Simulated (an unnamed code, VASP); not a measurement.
# Cross-check of MgBr2 (MgBr2 monolayer (from P-3m1)) between VASP and the unnamed code

One calculation is typed for both programs; each brings its own data sets. How far apart do they land? The structure shown is the start of the unnamed-code relaxation below; VASP solves that cell, so the two are compared at the walk's first step.

Main program and level: unnamed code; plane waves, with VASP 6.6.1 beside it; PBE.

### Step 1. The starting structure

The cell holds 3 atoms: 1 Mg and 2 Br. Cell: a = 3.810 Å, b = 3.810 Å, c = 30.060 Å, α = 90.0°, β = 90.0°, γ = 120.0°. Vacuum lies along c. The height across the vacuum is the one that the program set for its solve, not the one typed.

### Step 2. The unnamed code: relaxation, PBE

The unnamed code runs on its PAW soft_1 files.

The two programs are compared at the cell with which this relaxation starts, whose forces are those of its first step.

The input, input.yaml:

```yaml
crystal:
  lattice:
    - [3.81, 0.0, 0.0]
    - [-1.905, 3.299557, 0.0]
    - [0.0, 0.0, 27.13]
  atoms:
    - { symbol: Mg, position: [0.3333333, 0.6666667, 0.5] }
    - { symbol: Br, position: [0.0, 0.0, 0.5576852] }
    - { symbol: Br, position: [0.6666667, 0.3333333, 0.4423148] }
  periodic: [true, true, false]
basis:
  ecutwfc: 420
  xc_grid: 2
hamiltonian:
  xc: pbe
  pseudopotentials: { kind: paw, paw: { folder: soft_1 } }
kpoints:
  mp_grid: { grid: [10, 10, 1] }
scf:
  occupations: { method: fermi_dirac, width: 0.02 }
  max_iter: 80
relax:
  f_tol: 0.005
  max_steps: 60
  cell: {}
output:
  forces: true
checkpoint:
  write: "../cell.run"
  compress: false
  write_wavefunctions: false
  write_every: 100000
```

Launch:

```
> dft run input.yaml --threads 32 --pin off --max-ram 84787MiB --backend cuda --events-out ev --progress --plain --runs-dir out --max-vram 78GiB
```

Log:

```text
Warning: crystal.periodic: the lattice vector that does not repeat stood 0.000° off the slab's normal, 27.130 Å along it as the deck builds it. The run solves the slab on a vector along the normal, 30 [...]
crystal.periodic: the lattice vector that does not repeat stood 0.000° off the slab's normal, 27.130 Å along it as the deck builds it. The run solves the slab on a vector along the normal, 30.060 Å lo [...]
Engine: dft, aarch64-unknown-linux-gnu
[...]
Pseudopotential: Mg, paw, valence charge 10, recommended cutoff 420 eV (normal), soft_1/Mg.paw
Pseudopotential: Br, paw, valence charge 7, recommended cutoff 420 eV (normal), soft_1/Br.paw
Functional definition: PBE
[...]
Crystal: 3 atoms, lattice volume = 377.894 Å³
Basis set: ecut = 420 eV, 7409 PW (Γ), exchange–correlation on 54×54×432 points (8 copies of the dense FFT grid, shifted against one another)
Bands: 16, of which v1, the nominal top of the filled ones, is band 12 counted from 1 (11 counted from 0)
[...]
Space group: P-3m1 (ITA 164), of the structure as read, at distance tolerance 7.2e-5 Å
k-points: 14 of 100
[...]
basis re-selected at this cell: Δ(F+E_penalty+E_count) = -1.255e-4 eV, ΔP = +0.000 N/m vs the last step (what re-selecting the basis moved, of the pressure what is left beyond the Pulay correction tha [...]
SCF converged after 7 iterations
Free energy (F): -7494.711929 eV
[...]
Fermi energy:    -5.018971 eV
--- Per-component energies (eV) ---
[...]
--- Forces (eV/Å), atoms counted from 1 ---
[...]
--- 2D stress c σ (N/m, compression-positive) ---
[...]
P = ½ c Tr σ = 0.0179 N/m
--- Band table (eV; the first three rows and the last of 14) ---
[...]
--- Relaxed structure (5 steps of the walk, 5 accepted, 1 SCFs on fresh bases) ---
[...]
```

Run time: 3.3 s. Hardware: 1 × NVIDIA GB200 (shared by up to 2 runs) with 32 threads of Arm Neoverse V2, shared host; peak memory 1.1 GiB.

### Step 3. VASP: single point, PBE, start cell

The same cell, functional, mesh and smearing now go to VASP, with its own data sets.

Lines of VASP's logs that name or quote its potential files are left out.

The input, INCAR:

```
SYSTEM = MgBr2
PREC = Accurate
ENCUT = 520
EDIFF = 1E-06
NELM = 120
ISMEAR = -1
SIGMA = 0.02
LREAL = .FALSE.
ALGO = Normal
GGA = PE
NBANDS = 14
LORBIT = 11
LWAVE = .FALSE.
LCHARG = .FALSE.
ISIF = 2
LDIPOL = .TRUE.
IDIPOL = 3
DIPOL = 0.5 0.5 0.451
LVHAR = .TRUE.
LASPH = .TRUE.
GGA_COMPAT = .FALSE.
EFERMI = MIDGAP
NELMDL = -8
```

The input, POSCAR:

```
MgBr2
1.0
    3.8100000000      0.0000000000      0.0000000000
   -1.9050000000      3.2995570000      0.0000000000
    0.0000000000      0.0000000000     30.0599980000
Mg Br
1 2
Direct
    0.3333333838      0.6666667677      0.4512641684
    0.0000000000      0.0000000000      0.5033266802
    0.6666666162      0.3333332323      0.3992016566
```

The input, KPOINTS:

```
Automatic mesh
0
Gamma
10 10 1
0 0 0
```

The projector-augmented-wave data sets are Mg and Br (PBE family, release 64).

Launch:

```
> mpirun -np 1 vasp_std
```

Log:

```text
[banner, memory and clock lines left out]
running    1 mpi-ranks, on    1 nodes
 distrk:  each k-point on    1 cores,    1 groups
 distr:  one band on    1 cores,    1 groups

 POSCAR found type information on POSCAR MgBr
 POSCAR found :  2 types and       3 ions
 LDA part: xc-table for (Slater+PW92), standard interpolation
 POSCAR, INCAR and KPOINTS ok, starting setup
 FFT: planning ... GRIDC
 FFT: planning ... GRID_SOFT
 FFT: planning ... GRID
 WAVECAR not read
 entering main loop
       N       E                     dE             d eps       ncg     rms          rms(c)
DAV:   1     0.133530677752E+03    0.13353E+03   -0.42279E+03   392   0.737E+02
DAV:   2     0.118582770868E+02   -0.12167E+03   -0.11226E+03   728   0.130E+02
DAV:   3    -0.883946258797E+01   -0.20698E+02   -0.20550E+02   530   0.714E+01
DAV:   4    -0.952038349716E+01   -0.68092E+00   -0.68039E+00   518   0.152E+01
DAV:   5    -0.952974980185E+01   -0.93663E-02   -0.93651E-02   524   0.177E+00
DAV:   6    -0.952998356381E+01   -0.23376E-03   -0.23375E-03   530   0.303E-01
DAV:   7    -0.952999120691E+01   -0.76431E-05   -0.76430E-05   530   0.511E-02
DAV:   8    -0.952999148687E+01   -0.27997E-06   -0.27996E-06   492   0.103E-02    0.383E+00
DAV:   9    -0.932269536375E+01    0.20730E+00   -0.29078E-01   476   0.274E+00    0.247E+00
DAV:  10    -0.929676735739E+01    0.25928E-01   -0.19907E-01   518   0.232E+00    0.723E-01
DAV:  11    -0.929391418514E+01    0.28532E-02   -0.17143E-02   482   0.729E-01    0.556E-02
DAV:  12    -0.929398899046E+01   -0.74805E-04   -0.73098E-04   470   0.184E-01    0.508E-02
DAV:  13    -0.929400241087E+01   -0.13420E-04   -0.26605E-05   536   0.312E-02    0.377E-02
DAV:  14    -0.929404786237E+01   -0.45452E-04   -0.16549E-05   464   0.290E-02    0.178E-02
DAV:  15    -0.929406482993E+01   -0.16968E-04   -0.53955E-06   524   0.173E-02    0.295E-03
DAV:  16    -0.929407909800E+01   -0.14268E-04   -0.82542E-07   426   0.435E-03    0.225E-03
DAV:  17    -0.929410637777E+01   -0.27280E-04   -0.25530E-06   464   0.675E-03    0.170E-03
DAV:  18    -0.929411632689E+01   -0.99491E-05   -0.22043E-07   400   0.223E-03    0.516E-04
DAV:  19    -0.929412276716E+01   -0.64403E-05   -0.35545E-07   386   0.199E-03    0.477E-04
DAV:  20    -0.929412568873E+01   -0.29216E-05   -0.58181E-08   406   0.111E-03    0.184E-04
DAV:  21    -0.929412693287E+01   -0.12441E-05   -0.26009E-08   388   0.604E-04    0.164E-04
DAV:  22    -0.929412768689E+01   -0.75402E-06   -0.80444E-09   394   0.517E-04
   1 F= -.92941277E+01 E0= -.92941277E+01  d E =0.000000E+00
```

Hardware: 1 MPI rank of Intel Xeon Platinum 8259CL at 2.50GHz (Skylake/Cascade Lake), shared host.

OUTCAR, selected parts (step 3):

```text
ion  position               nearest neighbor table
   1  0.333  0.667  0.451-   3 2.70   2 2.70   2 2.70   3 2.70   3 2.70   2 2.70
   2  0.000  0.000  0.503-   1 2.70   1 2.70   1 2.70
   3  0.667  0.333  0.399-   1 2.70   1 2.70   1 2.70

  LATTYP: Found a hexagonal cell.
 ALAT       =     3.8100000000
 C/A-ratio  =     7.8897632546

 Subroutine GETGRP returns: Found 12 space group operations
 (whereof  6 operations were pure point group operations)

The static configuration has the point symmetry C_3v.
 The point group associated with its full space group is D_3d.

 Found     14 irreducible k-points:

   k-points           NKPTS =     14   k-points in BZ     NKDIM =     14   number of bands    NBANDS=     14

   dimension x,y,z NGX =    28 NGY =   28 NGZ =  224
   dimension x,y,z NGXF=    56 NGYF=   56 NGZF=  448

   ENCUT  =  520.0 eV  38.22 Ry    6.18 a.u.   7.08  7.08 55.89*2*pi/ulx,y,z

   NELECT =      16.0000    total number of electrons

 k-points in reciprocal lattice and weights: Automatic mesh
   0.00000000  0.00000000  0.00000000       0.010
   0.10000000 -0.00000000  0.00000000       0.060
   0.20000000 -0.00000000  0.00000000       0.060
   0.30000000  0.00000000  0.00000000       0.060
   0.40000000  0.00000000  0.00000000       0.060
   0.50000000  0.00000000  0.00000000       0.030
   0.10000000  0.10000000  0.00000000       0.060
   0.20000000  0.10000000  0.00000000       0.120
   0.30000000  0.10000000  0.00000000       0.120
[...]
0.40000000  0.20000000  0.00000000       0.060
   0.30000000  0.30000000  0.00000000       0.060

 dipolmoment           0.000000      0.000000      0.000000 electrons x Angstroem

 average (electrostatic) potential at core
       1 -45.9413       2 -69.5155       3 -69.5155

 E-fermi :  -3.3483

 k-point     1 :       0.0000    0.0000    0.0000
  band No.  band energies     occupation
    ...
      4      -6.3883      2.00000
      5      -5.9721      2.00000
      6      -5.9721      2.00000
      7      -5.7003      2.00000
      8      -5.7003      2.00000
      9      -0.9963      0.00000
     10       0.3236      0.00000
     11       1.2831      0.00000
     12       1.3950      0.00000
     13       1.6945      0.00000
    ...

 k-point     2 :       0.1000   -0.0000    0.0000
  band No.  band energies     occupation
    ...
      4      -6.5138      2.00000
      5      -6.1923      2.00000
      6      -6.0670      2.00000
      7      -6.0174      2.00000
      8      -5.7367      2.00000
      9      -0.6295      0.00000
     10       0.7162      0.00000
     11       1.4073      0.00000
     12       1.5047      0.00000
     13       1.8123      0.00000
    ...

 k-point     3 :       0.2000   -0.0000    0.0000
  band No.  band energies     occupation
    ...
      4      -7.1992      2.00000
      5      -6.6632      2.00000
      6      -6.2823      2.00000
      7      -6.2481      2.00000
      8      -5.8486      2.00000
      9       0.0455      0.00000
     10       1.1087      0.00000
     11       1.6271      0.00000
     12       1.9199      0.00000
     13       2.1801      0.00000
    ...

  Total        0.3756832      0.3756832     -0.6324201      0.0000000     -0.0000000      0.0000000
  in kB        1.5928055      1.5928057     -2.6813080      0.0000000     -0.0000000      0.0000000
  external PRESSURE =       0.1681011 kB  Pullay stress =       0.0000000 kB

  energy-cutoff  :      520.00
  volume of cell :      377.89
      direct lattice vectors                 reciprocal lattice vectors
     3.810000000  0.000000000  0.000000000     0.262467192  0.151535494  0.000000000
    -1.905000000  3.299557000  0.000000000     0.000000000  0.303070988  0.000000000
     0.000000000  0.000000000 30.059998000     0.000000000  0.000000000  0.033266802

 POSITION                                       TOTAL-FORCE (eV/Angst)
 -----------------------------------------------------------------------------------
     -0.00000      2.19971     13.56500         0.000000     -0.000000     -0.000000
      0.00000      0.00000     15.13000        -0.000000     -0.000000     -0.201195
      1.90500      1.09985     12.00000         0.000000      0.000000      0.201195
 -----------------------------------------------------------------------------------
    total drift:                                0.000000      0.000242      0.000039

  FREE ENERGIE OF THE ION-ELECTRON SYSTEM (eV)
  ---------------------------------------------------
  free  energy   TOTEN  =        -9.2941276869 eV

  energy  without entropy=       -9.2941276869  energy(sigma->0) =       -9.29412769

 vacuum level on the upper side and lower side of the slab         1.566         1.566

 total charge
# of ion       s       p       d       tot
------------------------------------------
    1        0.132   0.115   0.034   0.281
    2        1.609   3.283   0.011   4.904
    3        1.609   3.283   0.011   4.904
--------------------------------------------------
tot          3.351   6.682   0.056  10.088

[... 3 further parts left out ...]
```

### Step 4. Differences

Known differences besides the potentials themselves: the unnamed code cuts the interaction across the vacuum, VASP repeats the sheet with a dipole correction (LDIPOL); the data sets hold 24 valence electrons in the unnamed code (on its PAW soft_1 files) and 16 in VASP; the cutoff is 420 eV in the unnamed code and 520 eV in VASP. Total energies have different zeros and are not compared.

Forces (eV/Å; atoms numbered as in POSCAR):

```
atom       unnamed x, y, z          VASP x, y, z
 Mg1   0.000, 0.000, 0.000   0.000, 0.000, 0.000
 Br2  0.000, 0.000, -0.185  0.000, 0.000, -0.201
 Br3   0.000, 0.000, 0.185   0.000, 0.000, 0.201
```

The forces differ by 7.6 meV/Å r.m.s., which is 8.0 % of the r.m.s. force of 0.095 eV/Å (both taken over all components). Where the cell holds vacuum, a pressure given here is an average over it and none of the material.

### Step 5. Summary of results

| Property | Result |
| --- | --- |
| r.m.s. force difference (single point, PBE, start cell) | 7.6 meV/Å |

In words: The r.m.s. force difference is 7.6 meV/Å (single point, PBE, start cell), within the 12 meV/Å picked in this series as the mark of a large difference. The data sets hold unlike numbers of valence electrons (24 in the unnamed code and 16 in VASP), so part of the differences may come from the potentials. Such differences can come from data sets, numerical settings and the points named under the comparisons, not from the functional's error against experiment.

[Lines on the potential files, build, host, timing and source positions are cut from VASP's logs without a mark.]

[Logs are printed without paths, hosts, clocks, repeated set-up lines and the standing remarks that a program may print on its own settings, such as how far it seeks lower states.]

[Hosts, paths, dates, database ids (printed as entryN), source tags and the programs' standing remarks are cut or masked in the printed files.]

[VASP runs that did not converge can be left out without a line of their own.]
